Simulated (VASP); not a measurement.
# TiAg (P4/nmm) in VASP: single point with PBEsol

Aim: the single point of TiAg with PBEsol.

Program: VASP 6.6.1. These are calculated values, not measurements. Logs are shortened: lines on timing, memory, paths and dates and some standing lists are left out, and cuts for length are marked.

## Step 1: The cell of the first run

The structure is tetragonal, space group P4/nmm (No. 129). Conventional cell: a = 2.904 Å, b = 2.904 Å, c = 8.133 Å, α = 90.00°, β = 90.00°, γ = 90.00°. Within 3.7 Å of Ti (site symmetry 4mm) lie 8 Ti at 2.79 to 2.90 Å and 4 Ag at 2.93 Å. Ag (site symmetry 4mm) has 8 Ag at 2.90 to 2.91 Å and 4 Ti at 2.93 Å within 3.8 Å.

## Step 2: Single point, PBEsol

Input file INCAR:

```
SYSTEM = TiAg
  PREC = Accurate
  ENCUT = 500
  EDIFF = 1E-6
  ISMEAR = 1
  SIGMA = 0.05
  LREAL = .FALSE.
  LASPH = .TRUE.
  NELM = 120
  ALGO = Normal
  ISIF = 2
  LWAVE = .FALSE.
  LCHARG = .TRUE.
  GGA = PS
  LELF = .TRUE.
  LVHAR = .TRUE.
  NBANDS = 31
  GGA_COMPAT = .FALSE.
```

Input file KPOINTS:

```
regular mesh
0
G
  7 7 3
  0 0 0
```

Input file POSCAR:

```
TiAg
1.0
    2.9038120000      0.0000000000      0.0000000000
    0.0000000000      2.9038120000      0.0000000000
    0.0000000000      0.0000000000      8.1327030000
Ti Ag
2 2
Direct
    0.0000000000      0.5000000000      0.8834880000
    0.5000000000      0.0000000000      0.1165120000
    0.0000000000      0.5000000000      0.3732510000
    0.5000000000      0.0000000000      0.6267490000
```

Potentials or basis: VASP PAW PBE potentials, release 64 (Ti_sv, Ag).

Run with:

```sh
> cat potpaw_PBE.64/Ti_sv/POTCAR potpaw_PBE.64/Ag/POTCAR > POTCAR
> mpirun -np 1 vasp_std > vasp.out
```

OUTCAR:

```text
SYSTEM = TiAg
   PREC = Accurate
   ENCUT = 500
   EDIFF = 1E-6
   ISMEAR = 1
   LREAL = .FALSE.
   LASPH = .TRUE.
   NELM = 120
   ISIF = 2
   GGA = PS

 ion  position               nearest neighbor table
   1  0.000  0.500  0.883-   2 2.79   2 2.79   2 2.79   2 2.79   4 2.93   4 2.93   4 2.93   4 2.93

   2  0.500  0.000  0.117-   1 2.79   1 2.79   1 2.79   1 2.79   3 2.93   3 2.93   3 2.93   3 2.93

   3  0.000  0.500  0.373-   4 2.91   4 2.91   4 2.91   4 2.91   2 2.93   2 2.93   2 2.93   2 2.93

   4  0.500  0.000  0.627-   3 2.91   3 2.91   3 2.91   3 2.91   1 2.93   1 2.93   1 2.93   1 2.93

  LATTYP: Found a simple tetragonal cell.
 ALAT       =     2.9038120000
 C/A-ratio  =     2.8006988744

  Lattice vectors:

 A1 = (   2.9038120000,   0.0000000000,   0.0000000000)
 A2 = (   0.0000000000,   2.9038120000,   0.0000000000)
 A3 = (   0.0000000000,   0.0000000000,   8.1327030000)

Analysis of symmetry for initial positions (statically):
=====================================================================
 Subroutine PRICEL returns:
 Original cell was already a primitive cell.

 Routine SETGRP: Setting up the symmetry group for a
 simple tetragonal supercell.

 Subroutine GETGRP returns: Found 16 space group operations
 (whereof  8 operations were pure point group operations)
 out of a pool of 16 trial point group operations.

The static configuration has the point symmetry D_2d.
 The point group associated with its full space group is D_4h.

Analysis of symmetry for dynamics (positions and initial velocities):
=====================================================================
 Subroutine PRICEL returns:
 Original cell was already a primitive cell.

 Routine SETGRP: Setting up the symmetry group for a
 simple tetragonal supercell.

 Subroutine GETGRP returns: Found 16 space group operations
 (whereof  8 operations were pure point group operations)
 out of a pool of 16 trial point group operations.

The dynamic configuration has the point symmetry D_2d.
 The point group associated with its full space group is D_4h.

 Subroutine INISYM returns: Found 16 space group operations
 (whereof  8 operations are pure point group operations),
 and found     1 'primitive' translations

----------------------------------------------------------------------------------------

                                     Primitive cell

  volume of cell :      68.5760

  direct lattice vectors                    reciprocal lattice vectors
     2.903812000  0.000000000  0.000000000     0.344374911  0.000000000  0.000000000
     0.000000000  2.903812000  0.000000000     0.000000000  0.344374911  0.000000000
     0.000000000  0.000000000  8.132703000     0.000000000  0.000000000  0.122960349

  length of vectors
     2.903812000  2.903812000  8.132703000     0.344374911  0.344374911  0.122960349

  position of ions in fractional coordinates (direct lattice)
     0.000000000  0.500000000  0.883488000
     0.500000000  0.000000000  0.116512000
     0.000000000  0.500000000  0.373251000
     0.500000000  0.000000000  0.626749000

  ion indices of the primitive-cell ions
   primitive index   ion index
                 1           1
                 2           2
                 3           3
                 4           4

----------------------------------------------------------------------------------------

 KPOINTS: regular mesh

Automatic generation of k-mesh.
 Grid dimensions read from file:
 generate k-points for:    7    7    3

 Generating k-lattice:

  Cartesian coordinates                     Fractional coordinates (reciprocal lattice)
     0.049196416  0.000000000  0.000000000     0.142857143  0.000000000  0.000000000
     0.000000000  0.049196416  0.000000000     0.000000000  0.142857143  0.000000000
     0.000000000  0.000000000  0.040986783     0.000000000  0.000000000  0.333333333

  Length of vectors
     0.049196416  0.049196416  0.040986783

  Shift w.r.t. Gamma in fractional coordinates (k-lattice)
     0.000000000  0.000000000  0.000000000

 Subroutine IBZKPT returns following result:
 ===========================================

 Found     20 irreducible k-points:

 Following reciprocal coordinates:
            Coordinates               Weight
  0.000000  0.000000  0.000000      1.000000
  0.142857  0.000000  0.000000      4.000000
  0.285714  0.000000  0.000000      4.000000
  0.428571  0.000000  0.000000      4.000000
  0.142857  0.142857  0.000000      4.000000
  0.285714  0.142857  0.000000      8.000000
[... 12 lines left out ...]
  0.428571  0.285714  0.333333     16.000000
  0.428571  0.428571  0.333333      8.000000
   k-points           NKPTS =     20   k-points in BZ     NKDIM =     20   number of bands    NBANDS=     31
   number of dos      NEDOS =    301   number of ions     NIONS =      4
   total plane-waves  NPLWV =  34560
   dimension x,y,z NGX =    24 NGY =   24 NGZ =   60
   dimension x,y,z NGXF=    48 NGYF=   48 NGZF=  120
   ions per type =               2   2
   NGX,Y,Z   is equivalent  to a cutoff of  13.74, 13.74, 12.26 a.u.
   NGXF,Y,Z  is equivalent  to a cutoff of  27.48, 27.48, 24.53 a.u.
 SYSTEM =  TiAg
   PREC   = accura    normal or accurate (medium, high low for compatibility)
   ISTART =      0    job   : 0-new  1-cont  2-samecut
   ICHARG =      2    charge: 1-file 2-atom 10-const
   ISPIN  =      1    spin polarized calculation?
   LNONCOLLINEAR =      F non collinear calculations
   LSORBIT =      F    spin-orbit coupling
   LASPH  =      T    aspherical Exc in radial PAW
   ENCUT  =  500.0 eV  36.75 Ry    6.06 a.u.   5.29  5.29 14.83*2*pi/ulx,y,z
   NELM   =    120;   NELMIN=  2; NELMDL= -5     # of ELM steps
   EDIFF  = 0.1E-05   stopping-criterion for ELM
   LREAL  =      F    real-space projection
[... 7 lines left out ...]
   TEBEG  =    0.0;   TEEND  =   0.0 temperature during run
   PSTRESS=    0.0 pullay stress
   NELECT =      46.0000    total number of electrons
   NUPDOWN=      -1.0000    fix difference up-down
   EMIN   =  10.00;   EMAX   =-10.00  energy-range for DOS
   EFERMI =   0.00;   METHOD = LEGACY
   ISMEAR =     1;   SIGMA  =   0.05  broadening in eV -4-tet -1-fermi 0-gaus
   EFERMI_NEDOS =   21; number of points for ismear=-14 and -15
   IALGO  =     38    algorithm
   IMIX   =      4    mixing-type and parameters
     AMIX     =   0.40;   BMIX     =  1.00
     AMIX_MAG =   1.60;   BMIX_MAG =  1.00
  volume/ion in A,a.u.               =      17.14       115.69
  Fermi-wavevector in a.u.,A,eV,Ry     =   1.433079  2.708127 27.942496  2.053715
  Thomas-Fermi vector in A             =   2.552636
   LORBIT       =      0    0 simple, 1 ext, 2 COOP (PROOUT), +10 PAW based schemes
   GGA     = PS    functional components
   LHFCALC =     F    Hartree Fock is set to
   AEXX    =    0.0000 exact exchange contribution
   IVDW    =     0    specifies the selected vdW correction
   LEPSILON=     F    determine dielectric tensor
   LRPA    =     F    only Hartree local field effects (RPA)
 non-spin polarized calculation
 Methfessel and Paxton  Order N= 1 SIGMA  =   0.05
  energy-cutoff  :      500.00
  volume of cell :       68.58
 maximum number of plane-waves:      1768
 NGX is ok and might be reduce to    24
   NGX = 11   NGY = 11   NGZ = 29

 number of electron      46.0000011 magnetization

 Free energy of the ion-electron system (eV)
  ---------------------------------------------------
  ext. energy  EPLUGINS =         0.00000000
  ---------------------------------------------------
  free energy    TOTEN  =       -23.60501049 eV

  energy without entropy =      -23.60472688  energy(sigma->0) =      -23.60491595

 E-fermi :   8.3723     XC(G=0): -12.0405

 val. band max:        8.3681777631   @ k =   0.4286   0.0000   0.0000
 cond. band min:       8.3765874655   @ k =   0.2857   0.2857   0.0000
 fundamental gap:      0.0084097024
 Fermi energy:         8.3722941598

 k-point     1 :       0.0000    0.0000    0.0000
  band No.  band energies     occupation
      1     -48.3272      2.00000
      2     -48.2002      2.00000
      3     -24.8036      2.00000
      4     -24.5089      2.00000
      5     -24.5089      2.00000
      6     -24.4110      2.00000
[... 23 lines left out ...]
     30      11.2783      0.00000
     31      11.2783      0.00000

 k-point     2 :       0.1429    0.0000    0.0000
  band No.  band energies     occupation
      1     -48.3131      2.00000
      2     -48.1985      2.00000
      3     -24.7948      2.00000
      4     -24.6085      2.00000
      5     -24.4939      2.00000
      6     -24.3856      2.00000
[... 23 lines left out ...]
     30      11.3464      0.00000
     31      11.4456      0.00000

 k-point     3 :       0.2857    0.0000    0.0000
  band No.  band energies     occupation
      1     -48.2778      2.00000
      2     -48.1982      2.00000
      3     -24.8077      2.00000
      4     -24.7724      2.00000
      5     -24.4817      2.00000
      6     -24.4548      2.00000
[... 23 lines left out ...]
     30      11.0866      0.00000
     31      11.5073      0.00000

 k-point     4 :       0.4286    0.0000    0.0000
  band No.  band energies     occupation
      1     -48.2379      2.00000
      2     -48.2094      2.00000
      3     -24.8828      2.00000
      4     -24.8770      2.00000
      5     -24.4778      2.00000
      6     -24.4243      2.00000
[... 499 lines left out ...]
     30      11.2126      0.00000
     31      12.9022      0.00000

 k-point    19 :       0.4286    0.2857    0.3333
  band No.  band energies     occupation
      1     -48.2075      2.00000
      2     -48.1897      2.00000
      3     -24.8421      2.00000
      4     -24.8364      2.00000
      5     -24.6105      2.00000
      6     -24.5477      2.00000
[... 23 lines left out ...]
     30      11.9528      0.00000
     31      12.4466      0.00000

 k-point    20 :       0.4286    0.4286    0.3333
  band No.  band energies     occupation
      1     -48.1878      2.00000
      2     -48.1814      2.00000
      3     -24.8675      2.00000
      4     -24.8640      2.00000
      5     -24.6197      2.00000
      6     -24.5728      2.00000
[... 23 lines left out ...]
     30      12.6284      0.00000
     31      12.6425      0.00000

------------------------ aborting loop because EDIFF is reached ----------------------------------------

  FORCE on cell =-STRESS in cart. coord.  units (eV):
  Direction    XX          YY          ZZ          XY          YZ          ZX
  --------------------------------------------------------------------------------------
  -------------------------------------------------------------------------------------
  Total       -1.6721586     -1.6721586     -1.6796574      0.0000000     -0.0000000      0.0000000
  in kB      -39.0675475    -39.0675475    -39.2427451      0.0000000     -0.0000000      0.0000000
  external PRESSURE =     -39.1259467 kB  Pullay stress =       0.0000000 kB

 VOLUME and BASIS-vectors are now :
 -----------------------------------------------------------------------------
  energy-cutoff  :      500.00
  volume of cell :       68.58
      direct lattice vectors                 reciprocal lattice vectors
     2.903812000  0.000000000  0.000000000     0.344374911  0.000000000  0.000000000
     0.000000000  2.903812000  0.000000000     0.000000000  0.344374911  0.000000000
     0.000000000  0.000000000  8.132703000     0.000000000  0.000000000  0.122960349

 POSITION                                       TOTAL-FORCE (eV/Angst)
 -----------------------------------------------------------------------------------
      0.00000      1.45191      7.18515        -0.000000     -0.000000      0.121671
      1.45191      0.00000      0.94756        -0.000000      0.000000     -0.121671
      0.00000      1.45191      3.03554        -0.000000      0.000000     -0.011108
      1.45191      0.00000      5.09716         0.000000      0.000000      0.011108
 -----------------------------------------------------------------------------------
    total drift:                                0.000000      0.000000      0.000000

  FREE ENERGIE OF THE ION-ELECTRON SYSTEM (eV)
  ---------------------------------------------------
  free  energy   TOTEN  =       -23.6050104903 eV

  energy  without entropy=      -23.6047268759  energy(sigma->0) =      -23.60491595
```

Wall time 57 s (1 thread of Intel Xeon 8481C, shared host); peak memory 0.19 GiB.

Results:

```yaml
Free_energy: -23.6050 eV
Pressure: -3.9 GPa
Largest_force: 0.122 eV/Å
Band_gap_on_the_k_mesh: zero (bands 23 and 24 overlap by 1.05 eV)
```

Forces on the atoms (eV/Å):
```
Ti   0.000  0.000  0.122
Ti   0.000  0.000 -0.122
Ag   0.000  0.000 -0.011
Ag   0.000  0.000  0.011
```

Caveat: the cell stands under tension; the PAW data sets were made with another functional, which shifts forces and pressure a little.
